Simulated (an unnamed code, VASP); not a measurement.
**Cross-check of C between VASP and the unnamed code**

Wanted: the spread between two codes on one cell, functional and k mesh. The structure shown is the end of the unnamed-code relaxation below.

Program: the unnamed code. Level of theory: plane waves, with VASP 6.6.1 beside it; r2SCAN with D3(BJ). Results are calculated unless marked as measured.

### Step 1. The starting structure

The cell holds 6 atoms: 6 C. Its edges and angles: a = 2.456 Å, b = 2.456 Å, c = 22.696 Å, α = 90.0°, β = 90.0°, γ = 120.0°. It derives from C. Vacuum lies along c.

### Step 2. The unnamed code: relaxation, r2SCAN with D3(BJ)

The unnamed code runs on its default PAW (the set named soft_2) files.

This run makes the geometry at which the two programs are then compared.

The input, input.yaml:

```yaml
crystal:
  lattice:
    - [2.456, 0.0, 0.0]
    - [-1.228, 2.126958392, 0.0]
    - [0.0, 0.0, 22.696]
  atoms:
    - { symbol: C, position: [0.0, 0.0, 0.647514981] }
    - { symbol: C, position: [0.666666667, 0.333333333, 0.647514981] }
    - { symbol: C, position: [0.0, 0.0, 0.5] }
    - { symbol: C, position: [0.333333333, 0.666666667, 0.5] }
    - { symbol: C, position: [0.0, 0.0, 0.352485019] }
    - { symbol: C, position: [0.666666667, 0.333333333, 0.352485019] }
kpoints:
  mp_grid: { grid: [24, 24, 1] }
scf:
  occupations: { method: fermi_dirac, width: 0.05 }
  n_extra_bands: 8
hamiltonian:
  xc: r2scan
  pseudopotentials: { kind: paw }
  dispersion: d3bj
output:
  forces: true
  write_potential: true
  volumetric_format: []
relax:
  f_tol: 0.01
  max_steps: 40
  cell: { fix: [c, alpha, beta] }
```

Command:

```sh
dft run input.yaml --threads 4 --pin off --max-ram 8192MiB --backend cpu --events-out ev --progress --plain --runs-dir out
```

Numbers of over 12 decimals in the logs are rounded to 6 here.

Output:

```text
Warning: the engine holds no damping parameters fitted to this dispersion correction and functional, so the run takes those fitted to r2scan beside the three-body term, which d3bj leaves out (hamiltonian.dispersion, under Limitations)
scf.n_extra_bands = 8 over 12 filled bands (N_el = 24.0): the run solves 20 bands
Engine: dft, x86_64-unknown-linux-gnu
Pseudopotentials: kind: paw
Pseudopotential: C, paw, valence charge 4, recommended cutoff 500 eV (meta_gga), C.paw
Functional definition: r2SCAN
  parameter k0 = 0.174
  parameter k1 = 0.065
  parameter a1 = 4.9479
  exchange = r2scan_x(k0 = k0, k1 = k1, a1 = a1)
  correlation = r2scan_c
Crystal: 6 atoms, lattice volume = 118.560 Å³
Basis set: ecut = 500 eV, 3077 PW (Γ), exchange–correlation on 72×72×720 points (64 copies of the dense FFT grid, shifted against one another)
Bands: 20, of which v1, the nominal top of the filled ones, is band 12 counted from 1 (11 counted from 0)
Symmetry: 12 space group operations
Space group: P-6m2 (ITA 187), of the structure as read, at distance tolerance 4.9e-5 Å
k-points: 61 of 576 (time reversal used)
Non-local potential: C, projectors of the file, l = 0: 2, l = 1: 2, l = 2: 1
PAW form: soft (Blöchl's): semilocal exchange-correlation on the pseudo side does not see the compensation charge
PAW frozen core: C, regenerated for the run's functional (the file was generated under x = pbe(κ = 0.804, μ = 0.219515), c = pbe(β = 0.066725))
PAW one-centre angular grid: C, 302 points (default); XC on 239 of its mesh's 2573 points in the sphere
Initial density: superposition of atomic densities (neutral atoms: chi_scale 0, normalization atom), corrected by the library's trained network
Initial wavefunctions: pseudopotential atomic-orbital guess
Functional: x = r2scan, c = r2scan; τ floored in thin density (d = 2e-4 eV/Å³)
SCF iter   1: F=—  HF=-1510.210010 eV  |F-HF|=—  |Δ(HF+E_count)|=         —  Δρ=5.13e-3  dr2=1.11e-2  dr2_τ=1.24e0  ethr=1.77e-3  ⟨swp⟩=7.6  Hψ=7480  notcnv=0  defer=14
preconditioner: auto → LDOS  [metal: Δε(μ)=0.046 eV  Ē_g=16.904 eV  σ=0.050 eV  W_gap=0.22  n_scr=14 (ndim 8)  ℏωp=16.7 eV  f_vac=0.547  D(μ)=0.13/eV (n_scr^D=2)  β→1.0]
SCF iter   2: F=—  HF=-1510.328893 eV  |F-HF|=—  |Δ(HF+E_count)|=   1.19e-1  Δρ=1.21e-3  dr2=4.60e-3  dr2_τ=7.96e-5  ethr=4.62e-5  ⟨swp⟩=3.4  Hψ=3141  notcnv=0  defer=148
SCF iter   3: F=—  HF=-1510.328725 eV  |F-HF|=—  |Δ(HF+E_count)|=   1.67e-4  Δρ=8.44e-4  dr2=3.42e-3  dr2_τ=5.00e-5  ethr=1.92e-5  ⟨swp⟩=2.9  Hψ=2349  notcnv=0  defer=149
SCF iter   4: F=—  HF=-1510.327836 eV  |F-HF|=—  |Δ(HF+E_count)|=   8.89e-4  Δρ=1.61e-4  dr2=8.00e-5  dr2_τ=7.51e-7  ethr=1.42e-5  ⟨swp⟩=2.0  Hψ=1670  notcnv=0  defer=147
SCF iter   5: F=—  HF=-1510.327822 eV  |F-HF|=—  |Δ(HF+E_count)|=   1.34e-5  Δρ=3.23e-5  dr2=1.47e-6  dr2_τ=2.76e-7  ethr=3.34e-7  ⟨swp⟩=2.1  Hψ=1751  notcnv=0  defer=147
SCF iter   6: F=-1510.327822 eV  HF=-1510.327822 eV  |F-HF|=5.08e-9  |Δ(HF+E_count)|=   7.40e-8  Δρ=9.06e-6  dr2=6.01e-8  dr2_τ=1.06e-8  ethr=4.17e-10  ⟨swp⟩=8.0  Hψ=7981  notcnv=0
SCF 1 converged in 6 iterations: F = -1510.327822 eV  dr2 = 6.01e-8
  greatest PAW one-centre occupation: 0.687 electrons in one spin orbital (limit 2), on the C atom at site 2 (counted from 0), in its partial waves of l = 0
relax step   1: F+E_penalty+E_count = -1510.32782223 eV  Δ(F+E_penalty+E_count) = +0.000e0 eV  max|allowed force component| = 1.067e-2 eV/Å  Δτ_max = 0.0000 Å  P = -0.043 GPa  Ω = 118.560 Å³  fix = [c, alpha, beta]  reactions: c +0.138 GPa  (6 SCF iters, dr2 threshold 1.00e-7 eV, accepted)
[...]
relax step   3: F+E_penalty+E_count = -1510.32839732 eV  Δ(F+E_penalty+E_count) = -4.138e-4 eV  max|allowed force component| = 6.198e-4 eV/Å  Δτ_max = 0.0326 Å  P = -0.014 GPa  Ω = 118.518 Å³  energy of the carried Pulay correction = +6.728e-6 eV  fix = [c, alpha, beta]  reactions: c -0.003 GPa  (9 SCF iters, accepted)
[...]
relax step   4: F+E_penalty+E_count = -1510.32838966 eV  Δ(F+E_penalty+E_count) = +7.657e-6 eV  max|allowed force component| = 6.194e-4 eV/Å  Δτ_max = 0.0000 Å  P = -0.013 GPa  Ω = 118.518 Å³  fix = [c, alpha, beta]  reactions: c -0.013 GPa  stress off target by 1.36e-2 GPa on what of the cell is left free  SCF on the basis re-selected at this cell (its energy is not comparable with the rows above)  (4 SCF iters)
basis re-selected at this cell: Δ(F+E_penalty+E_count) = +7.657e-6 eV, ΔP = +0.000 GPa vs the last step (what re-selecting the basis moved, of the pressure what is left beyond the Pulay correction that the steps carried, after the strain that the cell walked since its last selection, with what the two solves' SCF thresholds leave and, on support functions, any second-order correction that the steps lacked; it is no m [...]
WARN: The output density's exchange-correlation potential varies sharply where the density is thin. Do not read a vacuum level from v_tot or v_xc, or from such a field of the output density. On a cell that repeats whose density bears no net charge and no dipole along the vacuum's axis use v_es (v_loc + v_h of the components); under efield.dipole_correction with no amplitude use v_es + v_field, which holds any externa [...]
SCF converged after 4 iterations
an eigenvalue changed by more than its tolerance at an iteration that met the thresholds in force, so the SCF went on 1 time: the last check found none over its tolerance
Free energy (F): -1510.328390 eV
Harris-Foulkes:  -1510.328390 eV  (|F-HF|=1.07e-11)
Internal energy: -1510.327432 eV  (E = F + TS)
E sigma→0 (E₀):  -1510.327911 eV
Entropy (-TS):   -0.000958 eV (-0.160 meV/atom)
Fermi energy:    0.735033 eV
--- Per-component energies (eV) ---
  E_band       = -216.808471
  E_kinetic    = 545.418369
  E_local      = -13322.861373  (includes V_loc(G=0)·N_el)
  E_nonlocal   = 161.725312
  E_hartree    = 6404.968903
  E_xc         = -283.317828
  E_vxc        = -392.521824  (∫ρ·V_xc dr)
  E_paw        = -605.286736  (= ΣΔE_a)
  E_vpaw       = -40.538863  (= ΣTr[D̂ρ^β])
  E_aug_tail   = 0.000032  (compensation charges beyond the density's cutoff)
  E_vtau       = 22.032359  (kinetic-family band-sum trace: ∫τ·v_τ [+ j·A + Jᵃ·Aᵃ] dr)
  E_ewald      = 5589.531448
  E_disp       = -0.356918  (pairwise vdW)
  E_core_change = -0.148642  (= ΣΔE_core)
  E_smearing   = -0.000958  (= −TS)
  E_closure    = 0.000000  (closes the sum)
  Σ components = -1510.328390   (vs F -1510.328390, Δ=0.00e0)
--- Forces (eV/Å), atoms counted from 1 ---
  atom   1  C      0.00000000    -0.00000000    -0.00026734
  atom   2  C      0.00000000     0.00000000    -0.00061937
  atom   3  C      0.00000000     0.00000000    -0.00000000
  atom   4  C      0.00000000    -0.00000000     0.00000000
  atom   5  C      0.00000000    -0.00000000     0.00026734
  atom   6  C      0.00000000     0.00000000     0.00061937
  max |Σ_I F_I| component: 1.48e-16 eV/Å
--- Stress (GPa, compression-positive) ---
       -0.013578      -0.000000       0.000000
       -0.000000      -0.013578      -0.000000
        0.000000      -0.000000      -0.013198
  P = ⅓ Tr σ = -0.0135 GPa (-0.135 kbar)
--- Band table (eV; the first three rows and the last of 61) ---
  k-point 0: bands = [... 8 lower, -2.5004, -2.5004, -2.4907, -2.4907, 4.5319, 4.7909, 5.4274, 6.5757, ... 4 higher]
  k-point 1: bands = [... 8 lower, -2.6722, -2.6007, -2.5960, -2.5853, 4.5881, 4.8475, 5.4839, 6.6289, ... 4 higher]
  k-point 2: bands = [... 8 lower, -3.1887, -2.8696, -2.8627, -2.8500, 4.7568, 5.0173, 5.6535, 6.7885, ... 4 higher]
  k-point 60: bands = [... 8 lower, -10.4343, 0.2841, 0.7192, 0.7310, 0.7430, 0.7467, 1.2317, 11.5438, ... 4 higher]
--- Relaxed structure (3 steps of the walk, 3 accepted, 1 SCFs on fresh bases) ---
  F+E_penalty+E_count = -1510.32838966 eV   max|allowed force component| = 6.194e-4 eV/Å   (the final SCF, on the basis selected at the relaxed cell)
  cell:  # Å, volume = 118.5184 Å³
    - [2.455574, 0.0, 0.0]
    - [-1.227787, 2.126589, 0.0]
    - [0.0, 0.0, 22.696]
  atoms:
    - { symbol: C, position: [-9.251858555775902e-18, 6.167905699542361e-18, 0.649327] }
    - { symbol: C, position: [0.666667, 0.333333, 0.649334] }
    - { symbol: C, position: [-9.251858555775891e-18, 6.167905699542384e-18, 0.500000] }
    - { symbol: C, position: [0.333333, 0.666667, 0.500000] }
    - { symbol: C, position: [-9.251858555775902e-18, 6.167905699542361e-18, 0.350673] }
    - { symbol: C, position: [0.666667, 0.333333, 0.350666] }
```

It took 62 s on 4 threads of Intel Xeon at 2.50GHz (Skylake/Cascade Lake), shared host; peak memory 0.69 GiB.

### Step 3. VASP: single point, r2SCAN with D3(BJ)

The same cell, functional, mesh and smearing now go to VASP, with its own data sets.

Lines of VASP's logs that name or quote its potential files are left out.

The input, INCAR:

```
SYSTEM = C
PREC = Accurate
ENCUT = 660
EDIFF = 1E-06
NELM = 120
ISMEAR = -1
SIGMA = 0.05
LREAL = .FALSE.
ALGO = Normal
METAGGA = R2SCAN
IVDW = 12
VDW_S6 = 1
VDW_S8 = 0.78981345
VDW_A1 = 0.49484001
VDW_A2 = 5.73083694
LASPH = .TRUE.
NBANDS = 18
LORBIT = 11
LWAVE = .FALSE.
LCHARG = .FALSE.
ISIF = 2
GGA_COMPAT = .FALSE.
LMIXTAU = .TRUE.
KPAR = 2
```

The input, POSCAR:

```
C
1.0
    2.4555736771      0.0000000000      0.0000000000
   -1.2277868386      2.1265891853      0.0000000000
    0.0000000000      0.0000000000     22.6960000000
C
6
Direct
    0.0000000000      0.0000000000      0.6493266737
    0.6666666667      0.3333333333      0.6493338638
    0.0000000000      0.0000000000      0.5000000000
    0.3333333333      0.6666666667      0.5000000000
    0.0000000000      0.0000000000      0.3506733263
    0.6666666667      0.3333333333      0.3506661362
```

The input, KPOINTS:

```
Automatic mesh
0
Gamma
24 24 1
0 0 0
```

Potentials, in the order of the species: C (PBE family, release 64).

Command:

```sh
mpirun -np 2 vasp_std
```

Output:

```text
[banner, memory and clock lines left out]
running    2 mpi-ranks, on    1 nodes
 distrk:  each k-point on    1 cores,    2 groups
 distr:  one band on    1 cores,    1 groups

 POSCAR found type information on POSCAR C
 POSCAR found :  1 types and       6 ions
|                                                                             |
|               ----> ADVICE to this user running VASP <----                  |
|                                                                             |
|     You enforced a specific xc type in the INCAR file but a different       |
|     [... a line on the potential file left out ...]
|     I HOPE YOU KNOW WHAT YOU ARE DOING!                                     |
|                                                                             |

 LDA part: xc-table for (None), standard interpolation
 POSCAR, INCAR and KPOINTS ok, starting setup
 FFT: planning ... GRIDC
 FFT: planning ... GRID_SOFT
 FFT: planning ... GRID
 WAVECAR not read
 entering main loop
       N       E                     dE             d eps       ncg     rms          rms(c)
DAV:   1     0.174014606094E+03    0.17401E+03   -0.12468E+04  2196   0.134E+03
DAV:   2    -0.524100583817E+02   -0.22642E+03   -0.21639E+03  3076   0.269E+02
DAV:   3    -0.681103239464E+02   -0.15700E+02   -0.15647E+02  2616   0.813E+01
DAV:   4    -0.683877644273E+02   -0.27744E+00   -0.27711E+00  3204   0.126E+01
DAV:   5    -0.683943893263E+02   -0.66249E-02   -0.66221E-02  3352   0.171E+00    0.101E+01
DAV:   6    -0.641226228464E+02    0.42718E+01   -0.30043E+00  2842   0.107E+01    0.720E+00
DAV:   7    -0.602734475323E+02    0.38492E+01   -0.12202E+00  2996   0.740E+00    0.162E+00
DAV:   8    -0.636838634590E+02   -0.34104E+01   -0.94947E-01  2704   0.722E+00    0.197E+00
DAV:   9    -0.621689547501E+02    0.15149E+01   -0.14137E-01  2864   0.343E+00    0.786E-01
DAV:  10    -0.618553611136E+02    0.31359E+00   -0.30538E-02  2900   0.195E+00    0.487E-01
DAV:  11    -0.614970859188E+02    0.35828E+00   -0.20995E-02  2848   0.167E+00    0.179E-01
DAV:  12    -0.603909266613E+02    0.11062E+01   -0.11055E-01  2602   0.328E+00    0.207E-01
DAV:  13    -0.603868494007E+02    0.40773E-02   -0.11293E-03  2948   0.285E-01    0.229E-01
DAV:  14    -0.604132641319E+02   -0.26415E-01   -0.80017E-04  2584   0.372E-01    0.242E-01
[...]
DAV:  45    -0.596320557049E+02   -0.39499E-03   -0.28260E-05  2462   0.513E-02    0.169E-02
DAV:  46    -0.596322060804E+02   -0.15038E-03   -0.11601E-05  2762   0.336E-02    0.113E-02
DAV:  47    -0.596322153430E+02   -0.92625E-05   -0.93895E-07  2224   0.115E-02    0.967E-03
DAV:  48    -0.596323227551E+02   -0.10741E-03   -0.16425E-05  2464   0.372E-02    0.570E-03
DAV:  49    -0.596323283546E+02   -0.55995E-05   -0.35056E-06  2450   0.173E-02    0.179E-03
DAV:  50    -0.596323107712E+02    0.17583E-04   -0.13497E-06  1760   0.153E-02    0.144E-03
DAV:  51    -0.596323310035E+02   -0.20232E-04   -0.20318E-06  1886   0.157E-02    0.864E-04
DAV:  52    -0.596323301634E+02    0.84009E-06   -0.26245E-07  2304   0.519E-03
   1 F= -.59989179E+02 E0= -.59988700E+02  d E =-.957731E-03
```

OUTCAR, selected parts (step 3):

```text
ion  position               nearest neighbor table
   1  0.000  0.000  0.649-   2 1.42   2 1.42   2 1.42
   2  0.667  0.333  0.649-   1 1.42   1 1.42   1 1.42
   3  0.000  0.000  0.500-   4 1.42   4 1.42   4 1.42
   4  0.333  0.667  0.500-   3 1.42   3 1.42   3 1.42
   5  0.000  0.000  0.351-   6 1.42   6 1.42   6 1.42
   6  0.667  0.333  0.351-   5 1.42   5 1.42   5 1.42

  LATTYP: Found a hexagonal cell.
 ALAT       =     2.4555736771
 C/A-ratio  =     9.2426467231

 Subroutine GETGRP returns: Found 12 space group operations
 (whereof 12 operations were pure point group operations)

The static configuration has the point symmetry D_3h.

 Found     61 irreducible k-points:

   k-points           NKPTS =     61   k-points in BZ     NKDIM =     61   number of bands    NBANDS=     18

   dimension x,y,z NGX =    24 NGY =   24 NGZ =  192
   dimension x,y,z NGXF=    48 NGYF=   48 NGZF=  384

   ENCUT  =  660.0 eV  48.51 Ry    6.96 a.u.   5.14  5.14 47.54*2*pi/ulx,y,z

   NELECT =      24.0000    total number of electrons

 k-points in reciprocal lattice and weights: Automatic mesh
   0.00000000  0.00000000  0.00000000       0.002
   0.04166667  0.00000000  0.00000000       0.010
   0.08333333  0.00000000  0.00000000       0.010
   0.12500000  0.00000000  0.00000000       0.010
   0.16666667  0.00000000  0.00000000       0.010
   0.20833333  0.00000000  0.00000000       0.010
   0.25000000  0.00000000  0.00000000       0.010
   0.29166667  0.00000000  0.00000000       0.010
   0.33333333  0.00000000  0.00000000       0.010
[...]
0.33333333  0.29166667  0.00000000       0.021
   0.33333333  0.33333333  0.00000000       0.003

 average (electrostatic) potential at core
       1 -57.8686       2 -57.8508       3 -57.8702       4 -57.8337       5 -57.8686
       6 -57.8508

 E-fermi :  -0.3096

 k-point     1 :       0.0000    0.0000    0.0000
  band No.  band energies     occupation
    ...
      8      -3.5221      2.00000
      9      -3.5183      2.00000
     10      -3.5183      2.00000
     11      -3.5085      2.00000
     12      -3.5085      2.00000
     13       3.5070      0.00000
     14       3.7657      0.00000
     15       4.4019      0.00000
     16       5.5487      0.00000
     17       5.6333      0.00000
    ...

 k-point     2 :       0.0417    0.0000    0.0000
  band No.  band energies     occupation
    ...
      8      -3.7018      2.00000
      9      -3.6907      2.00000
     10      -3.6193      2.00000
     11      -3.6145      2.00000
     12      -3.6038      2.00000
     13       3.5632      0.00000
     14       3.8223      0.00000
     15       4.4584      0.00000
     16       5.6018      0.00000
     17       5.6896      0.00000
    ...

 k-point     3 :       0.0833    0.0000    0.0000
  band No.  band energies     occupation
    ...
      8      -4.2235      2.00000
      9      -4.2090      2.00000
     10      -3.8896      2.00000
     11      -3.8828      2.00000
     12      -3.8700      2.00000
     13       3.7319      0.00000
     14       3.9920      0.00000
     15       4.6281      0.00000
     16       5.7613      0.00000
     17       5.8582      0.00000
    ...

 Edisp (eV)   -0.35685

  Total       0.08926     0.08926    -0.18187    -0.00000     0.00000     0.00000
  in kB       1.20668     1.20668    -2.45860    -0.00000     0.00000     0.00000
  external pressure =       -0.02 kB  Pullay stress =        0.00 kB

  energy-cutoff  :      660.00
  volume of cell :      118.52
      direct lattice vectors                 reciprocal lattice vectors
     2.455573677  0.000000000  0.000000000     0.407236814  0.235118284  0.000000000
    -1.227786839  2.126589185  0.000000000     0.000000000  0.470236568  0.000000000
     0.000000000  0.000000000 22.696000000     0.000000000  0.000000000  0.044060627

 POSITION                                       TOTAL-FORCE (eV/Angst)
 -----------------------------------------------------------------------------------
      0.00000      0.00000     14.73712        -0.000000      0.000000     -0.000092
      1.22779      0.70886     14.73728         0.000000     -0.000000     -0.000884
      0.00000      0.00000     11.34800         0.000000     -0.000000      0.000000
     -0.00000      1.41773     11.34800        -0.000000      0.000000      0.000000
      0.00000      0.00000      7.95888        -0.000000     -0.000000      0.000092
      1.22779      0.70886      7.95872        -0.000000     -0.000000      0.000884
 -----------------------------------------------------------------------------------
    total drift:                               -0.000000      0.000000      0.000000

  FREE ENERGIE OF THE ION-ELECTRON SYSTEM (eV)
  ---------------------------------------------------
  free  energy   TOTEN  =       -59.9891792247 eV

  energy  without entropy=      -59.9882214937  energy(sigma->0) =      -59.98870036

 total charge
# of ion       s       p       d       tot
------------------------------------------
    1        0.878   1.789   0.000   2.667
    2        0.877   1.791   0.000   2.668
    3        0.878   1.788   0.000   2.666
    4        0.877   1.792   0.000   2.669
    5        0.878   1.789   0.000   2.667
    6        0.877   1.791   0.000   2.668
--------------------------------------------------
tot          5.264  10.740   0.000  16.005

[... 3 further parts left out ...]
```

Dispersion corrections of this kind ignore metallic screening and tend to overbind metals.

### Step 4. Side by side

Known differences besides the potentials themselves: VASP keeps PBE cores, the unnamed code makes them for the functional; the cutoff is 500 eV in the unnamed code and 660 eV in VASP; the unnamed code's pressure holds a Pulay correction, VASP's none. Total energies have different zeros and are not compared.

Both answers:

| quantity | unnamed code | VASP | difference |
| --- | --- | --- | --- |
| pressure (GPa) | -0.01 | 0.00 | -0.01 |

Where the cell holds vacuum, a pressure given here is an average over it and none of the material.

### Step 5. Summary of results

| Item | Value |
| --- | --- |
| difference in pressure (single point, r2SCAN with D3(BJ)) | -0.012 GPa |

In words: The difference in pressure is -0.012 GPa (single point, r2SCAN with D3(BJ)), within the 1 GPa picked in this series as the mark of a large difference. 1 further pair of this series is not shown here. Such differences can come from data sets, numerical settings and the points named under the comparisons, not from the functional's error against experiment.

[Lines on the potential files, build, host, timing and source positions are cut from VASP's logs without a mark.]

[Logs are printed without paths, hosts, clocks, repeated set-up lines and the standing remarks that a program may print on its own settings, such as how far it seeks lower states.]

[Hosts, paths, dates, database ids (printed as entryN), source tags and the programs' standing remarks are cut or masked in the printed files.]

[VASP runs that did not converge can be left out without a line of their own.]
